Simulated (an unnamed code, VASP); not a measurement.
# Cross-check of SiO2 between VASP and the unnamed code, part 2 of 2

Aim: how closely do two programs agree when they are given the same cell, functional and k mesh? The structure shown is the end of the unnamed-code relaxation below.

VASP 6.6.1 and the unnamed code.

So far. Step 3 (VASP: single point, PBEsol, pair 1): The run ends at a pressure of -0.14 GPa, with forces up to 0.025 eV/Å.

## 5. The unnamed code: relaxation, PBEsol

Level of this step: the unnamed code beside VASP: Kohn-Sham DFT, plane waves, PBEsol (unnamed code).

This run makes the geometry at which the two programs are then compared. The cell compared in this pair holds 165.27 Å³, against 181.62 Å³ for the pair before.

The structure compared here is the end of the unnamed-code relaxation.

Input file input.yaml:

```yaml
crystal:
  lattice:
    - [4.87860918, 0.0, 0.0]
    - [0.0, 4.87860918, 0.0]
    - [0.0, 0.0, 7.138223126]
  atoms:
    - { symbol: Si, position: [0.2978959, 0.2978959, 0.0] }
    - { symbol: Si, position: [0.2021041, 0.7978959, 0.25] }
    - { symbol: Si, position: [0.7021041, 0.7021041, 0.5] }
    - { symbol: Si, position: [0.7978959, 0.2021041, 0.75] }
    - { symbol: O, position: [0.2396495, 0.1015711, 0.1781628] }
    - { symbol: O, position: [0.3984289, 0.7396495, 0.4281628] }
    - { symbol: O, position: [0.7603505, 0.8984289, 0.6781628] }
    - { symbol: O, position: [0.6015711, 0.2603505, 0.9281628] }
    - { symbol: O, position: [0.7396495, 0.3984289, 0.5718372] }
    - { symbol: O, position: [0.8984289, 0.7603505, 0.3218372] }
    - { symbol: O, position: [0.2603505, 0.6015711, 0.0718372] }
    - { symbol: O, position: [0.1015711, 0.2396495, 0.8218372] }
kpoints:
  mp_grid: { grid: [6, 6, 4] }
scf:
  occupations: { method: fermi_dirac, width: 0.02 }
hamiltonian:
  xc: pbesol
  pseudopotentials: { kind: paw, paw: { folder: soft_1 }, xc_functional: pbe }
basis:
  ecutwfc: 600
output:
  forces: true
  stress: true
relax:
  f_tol: 0.005
  max_steps: 70
  cell: { stress_tol: 0.02, p_target: 0, fix: [a, b, alpha, beta, gamma] }
```

On the command line:

```
dft run input.yaml --threads 4 --pin off --max-ram 10240MiB --backend cpu --events-out ev --progress --plain --runs-dir out
```

Numbers of over 12 decimals in the logs are rounded to 6 here.

Output:

```text
[...]
Crystal: 12 atoms, lattice volume = 169.896 Å³
Basis set: ecut = 600 eV, 5665 PW (Γ), exchange–correlation on 80×80×120 points (8 copies of the dense FFT grid, shifted against one another)
Bands: 44, of which v1, the nominal top of the filled ones, is band 32 counted from 1 (31 counted from 0)
Symmetry: 8 space group operations
[...]
- { symbol: O, position: [0.235245, 0.126119, 0.187575] }
    - { symbol: O, position: [0.373881, 0.735245, 0.437575] }
    - { symbol: O, position: [0.764755, 0.873881, 0.687575] }
    - { symbol: O, position: [0.626119, 0.264755, 0.937575] }
    - { symbol: O, position: [0.735245, 0.373881, 0.562425] }
    - { symbol: O, position: [0.873881, 0.764755, 0.312425] }
    - { symbol: O, position: [0.264755, 0.626119, 0.062425] }
    - { symbol: O, position: [0.126119, 0.235245, 0.812425] }
[key lines of the parts left out:]
SCF converged after 6 iterations
Free energy (F): -6986.493200 eV
Fermi energy:    4.430048 eV
P = ⅓ Tr σ = 1.1594 GPa (11.594 kbar)
```

Together with a second run for the bands (not shown), it took 71 s on 4 threads of Arm Neoverse V1, shared host.

## 6. VASP: single point, PBEsol, pair 2

The same cell, functional, mesh and smearing now go to VASP, with its own data sets.

Input file INCAR:

```
SYSTEM = SiO2
PREC = Accurate
ENCUT = 600
EDIFF = 1E-06
NELM = 120
ISMEAR = -1
SIGMA = 0.02
LREAL = .FALSE.
ALGO = Normal
GGA = PS
NBANDS = 44
LORBIT = 11
LWAVE = .FALSE.
LCHARG = .FALSE.
ISIF = 2
LASPH = .TRUE.
GGA_COMPAT = .FALSE.
EFERMI = MIDGAP
KPAR = 2
```

Input file POSCAR:

```
SiO2
1.0
    4.8786091800      0.0000000000      0.0000000000
    0.0000000000      4.8786091800      0.0000000000
    0.0000000000      0.0000000000      6.9437319591
Si O
4 8
Direct
    0.3094096814      0.3094096814      0.0000000000
    0.1905903186      0.8094096814      0.2500000000
    0.6905903186      0.6905903186      0.5000000000
    0.8094096814      0.1905903186      0.7500000000
    0.2352448292      0.1261187568      0.1875745115
    0.3738812432      0.7352448292      0.4375745115
    0.7647551708      0.8738812432      0.6875745115
    0.6261187568      0.2647551708      0.9375745115
    0.7352448292      0.3738812432      0.5624254885
    0.8738812432      0.7647551708      0.3124254885
    0.2647551708      0.6261187568      0.0624254885
    0.1261187568      0.2352448292      0.8124254885
```

Input file KPOINTS:

```
Automatic mesh
0
Gamma
6 6 4
0 0 0
```

The projector-augmented-wave data sets are Si and O (PBE family, release 64).

On the command line:

```
mpirun -np 2 vasp_std
```

Output:

```text
[banner, memory and clock lines left out]
running    2 mpi-ranks, on    1 nodes
[...]
[... a notice as in an earlier step ...]

 LDA part: xc-table for (Slater+PW92), standard interpolation
 POSCAR, INCAR and KPOINTS ok, starting setup
[...]
entering main loop
       N       E                     dE             d eps       ncg     rms          rms(c)
DAV:   1     0.422654690581E+03    0.42265E+03   -0.35620E+04  2640   0.149E+03
DAV:   2    -0.778114143367E+02   -0.50047E+03   -0.48250E+03  3368   0.322E+02
DAV:   3    -0.109815055050E+03   -0.32004E+02   -0.31846E+02  3232   0.864E+01
DAV:   4    -0.110239601461E+03   -0.42455E+00   -0.42372E+00  3280   0.109E+01
[...]
DAV:  13    -0.986452840015E+02   -0.81036E-05   -0.30082E-05  3008   0.255E-02    0.452E-03
DAV:  14    -0.986452850123E+02   -0.10108E-05   -0.10281E-06  2324   0.543E-03    0.103E-03
DAV:  15    -0.986452850250E+02   -0.12655E-07   -0.14592E-07  1968   0.200E-03
   1 F= -.98645285E+02 E0= -.98645285E+02  d E =0.000000E+00
```

Hardware: 2 MPI ranks of Intel Xeon Platinum 8375C at 2.90GHz (Ice Lake), shared host.

From OUTCAR (step 6):

```text
  Total        2.0905462      2.0905462      0.2434059      0.0000000     -0.0000000     -0.0000000
  in kB       20.2668072     20.2668072      2.3596991      0.0000000     -0.0000000     -0.0000000
  external PRESSURE =      14.2977712 kB  Pullay stress =       0.0000000 kB

 POSITION                                       TOTAL-FORCE (eV/Angst)
 -----------------------------------------------------------------------------------
      1.50949      1.50949      0.00000         0.020310      0.020310     -0.000000
      0.92982      3.94879      1.73593        -0.020310      0.020310     -0.000000
      3.36912      3.36912      3.47187        -0.020310     -0.020310     -0.000000
      3.94879      0.92982      5.20780         0.020310     -0.020310     -0.000000
      1.14767      0.61528      1.30247        -0.001724      0.013329      0.009747
      1.82402      3.58697      3.03840        -0.013329     -0.001724      0.009747
      3.73094      4.26333      4.77433         0.001724     -0.013329      0.009747
      3.05459      1.29164      6.51027         0.013329      0.001724      0.009747
      3.58697      1.82402      3.90533        -0.001724     -0.013329     -0.009747
      4.26333      3.73094      2.16940        -0.013329      0.001724     -0.009747
      1.29164      3.05459      0.43347         0.001724      0.013329     -0.009747
      0.61528      1.14767      5.64126         0.013329     -0.001724     -0.009747
 -----------------------------------------------------------------------------------
    total drift:                               -0.000000      0.000000     -0.000000

  FREE ENERGIE OF THE ION-ELECTRON SYSTEM (eV)
  ---------------------------------------------------
  free  energy   TOTEN  =       -98.6452850250 eV

  energy  without entropy=      -98.6452850250  energy(sigma->0) =      -98.64528503

[... 1 part as in an earlier step ...]

[... 2 further parts left out ...]
[key lines of the parts left out:]
E-fermi :   3.1374
```

The run ends at a pressure of 1.43 GPa, with forces up to 0.029 eV/Å.

## 7. Differences

The two programs side by side:

```
              quantity  unnamed  VASP  difference
        pressure (GPa)    1.16   1.43       -0.27
gap on the k mesh (eV)   5.673  5.672      +0.001
```

The largest component of a force difference here is 20 meV/Å. A gap on the mesh is an upper bound, since the band edges may lie between its points.

## 8. The unnamed code: relaxation, PBEsol

This run makes the geometry at which the two programs are then compared. The cell compared in this pair holds 169.18 Å³, against 165.27 Å³ for the pair before.

The structure compared here is the end of the unnamed-code relaxation.

input.yaml: that of step 5 with these lines changed.

```diff
@@ -2,5 +2,5 @@
   lattice:
-    - [4.87860918, 0.0, 0.0]
-    - [0.0, 4.87860918, 0.0]
-    - [0.0, 0.0, 7.138223126]
+    - [4.92890412, 0.0, 0.0]
+    - [0.0, 4.92890412, 0.0]
+    - [0.0, 0.0, 7.096151084]
   atoms:
@@ -30,2 +30,6 @@
   stress: true
+  write_density: true
+  write_potential: true
+  elf: true
+  volumetric_format: npy
 relax:
```

On the command line:

```
dft run input.yaml --threads 4 --pin off --max-ram 10240MiB --backend cpu --events-out ev --progress --plain --runs-dir out
```

Output:

```text
[...]
Crystal: 12 atoms, lattice volume = 172.395 Å³
Basis set: ecut = 600 eV, 5689 PW (Γ), exchange–correlation on 80×80×120 points (8 copies of the dense FFT grid, shifted against one another)
Bands: 44, of which v1, the nominal top of the filled ones, is band 32 counted from 1 (31 counted from 0)
Symmetry: 8 space group operations
[...]
- { symbol: O, position: [0.236661, 0.118236, 0.184729] }
    - { symbol: O, position: [0.381764, 0.736661, 0.434729] }
    - { symbol: O, position: [0.763339, 0.881764, 0.684729] }
    - { symbol: O, position: [0.618236, 0.263339, 0.934729] }
    - { symbol: O, position: [0.736661, 0.381764, 0.565271] }
    - { symbol: O, position: [0.881764, 0.763339, 0.315271] }
    - { symbol: O, position: [0.263339, 0.618236, 0.065271] }
    - { symbol: O, position: [0.118236, 0.236661, 0.815271] }
[key lines of the parts left out:]
SCF converged after 5 iterations
Free energy (F): -6986.523690 eV
Fermi energy:    4.225004 eV
P = ⅓ Tr σ = 0.7450 GPa (7.450 kbar)
```

Together with a second run for the bands (not shown), it took 80 s on 4 threads of Arm Neoverse V1, shared host.

## 9. VASP: single point, PBEsol, pair 3

The same cell, functional, mesh and smearing now go to VASP, with its own data sets.

INCAR is that of step 6.

Input file POSCAR:

```
SiO2
1.0
    4.9289041200      0.0000000000      0.0000000000
    0.0000000000      4.9289041200      0.0000000000
    0.0000000000      0.0000000000      6.9640041100
Si O
4 8
Direct
    0.3057404733      0.3057404733      0.0000000000
    0.1942595267      0.8057404733      0.2500000000
    0.6942595267      0.6942595267      0.5000000000
    0.8057404733      0.1942595267      0.7500000000
    0.2366605425      0.1182363075      0.1847286094
    0.3817636925      0.7366605425      0.4347286094
    0.7633394575      0.8817636925      0.6847286094
    0.6182363075      0.2633394575      0.9347286094
    0.7366605425      0.3817636925      0.5652713906
    0.8817636925      0.7633394575      0.3152713906
    0.2633394575      0.6182363075      0.0652713906
    0.1182363075      0.2366605425      0.8152713906
```

KPOINTS is that of step 6.

On the command line:

```
mpirun -np 2 vasp_std
```

Output:

```text
[... set-up lines as in an earlier step ...]
 entering main loop
       N       E                     dE             d eps       ncg     rms          rms(c)
DAV:   1     0.428306635832E+03    0.42831E+03   -0.35389E+04  2640   0.148E+03
DAV:   2    -0.770388582104E+02   -0.50535E+03   -0.48972E+03  3352   0.324E+02
DAV:   3    -0.109928997752E+03   -0.32890E+02   -0.32727E+02  3264   0.875E+01
DAV:   4    -0.110366272610E+03   -0.43727E+00   -0.43638E+00  3280   0.110E+01
[...]
DAV:  12    -0.986835047880E+02   -0.15807E-04   -0.47970E-05  3132   0.352E-02    0.228E-02
DAV:  13    -0.986835146828E+02   -0.98948E-05   -0.34264E-05  3028   0.272E-02    0.441E-03
DAV:  14    -0.986835156279E+02   -0.94519E-06   -0.11446E-06  2296   0.578E-03
   1 F= -.98683516E+02 E0= -.98683516E+02  d E =0.000000E+00
```

Hardware: 2 MPI ranks of Intel Xeon Platinum 8375C at 2.90GHz (Ice Lake), shared host.

From OUTCAR (step 9):

```text
  Total        1.4602512      1.4602512      0.2255345      0.0000000      0.0000000     -0.0000000
  in kB       13.8286061     13.8286061      2.1358160      0.0000000      0.0000000     -0.0000000
  external PRESSURE =       9.9310094 kB  Pullay stress =       0.0000000 kB

 POSITION                                       TOTAL-FORCE (eV/Angst)
 -----------------------------------------------------------------------------------
      1.50697      1.50697      0.00000         0.020188      0.020188      0.000000
      0.95749      3.97142      1.74100        -0.020188      0.020188     -0.000000
      3.42194      3.42194      3.48200        -0.020188     -0.020188      0.000000
      3.97142      0.95749      5.22300         0.020188     -0.020188      0.000000
      1.16648      0.58278      1.28645        -0.001304      0.011125      0.008307
      1.88168      3.63093      3.02745        -0.011125     -0.001304      0.008307
      3.76243      4.34613      4.76845         0.001304     -0.011125      0.008307
      3.04723      1.29797      6.50945         0.011125      0.001304      0.008307
      3.63093      1.88168      3.93655        -0.001304     -0.011125     -0.008307
      4.34613      3.76243      2.19555        -0.011125      0.001304     -0.008307
      1.29797      3.04723      0.45455         0.001304      0.011125     -0.008307
      0.58278      1.16648      5.67755         0.011125     -0.001304     -0.008307
 -----------------------------------------------------------------------------------
    total drift:                                0.000000     -0.000000     -0.000000

  FREE ENERGIE OF THE ION-ELECTRON SYSTEM (eV)
  ---------------------------------------------------
  free  energy   TOTEN  =       -98.6835156279 eV

  energy  without entropy=      -98.6835156279  energy(sigma->0) =      -98.68351563

[... 1 part as in an earlier step ...]

[... 2 further parts left out ...]
[key lines of the parts left out:]
E-fermi :   2.9627
```

The run ends at a pressure of 0.99 GPa, with forces up to 0.029 eV/Å.

## 10. Differences

Both answers:

```
              quantity  unnamed  VASP  difference
        pressure (GPa)    0.74   0.99       -0.25
gap on the k mesh (eV)   5.641  5.640      +0.002
```

The largest component of a force difference here is 20 meV/Å. A gap on the mesh is an upper bound, since the band edges may lie between its points.

## 11. Outcome

| Property | Result |
| --- | --- |
| difference in gap on the k mesh (single point, PBEsol, pair 1) | 0.0021 eV |
| r.m.s. force difference (single point, PBEsol, pair 1) | 9.3 meV/Å |
| r.m.s. force difference (single point, PBEsol, pair 2) | 12 meV/Å |
| difference in gap on the k mesh (single point, PBEsol, pair 3) | 0.0015 eV |
| r.m.s. force difference (single point, PBEsol, pair 3) | 12 meV/Å |

What this shows: The r.m.s. force difference is 12 meV/Å (single point, PBEsol, pair 2), at about the 12 meV/Å picked in this series as the mark of a large difference. What causes the difference of the single point, PBEsol, pair 2 pair stays open here. 3 further pairs of this series are not shown here. Such differences can come from data sets, numerical settings and the points named under the comparisons, not from the functional's error against experiment.

[Lines on the potential files, build, host, timing and source positions are cut from VASP's logs without a mark.]

[Logs are printed without paths, hosts, clocks, repeated set-up lines and the standing remarks that a program may print on its own settings, such as how far it seeks lower states.]

[Hosts, paths, dates, database ids (printed as entryN), source tags and the programs' standing remarks are cut or masked in the printed files.]

[VASP runs that did not converge can be left out without a line of their own.]
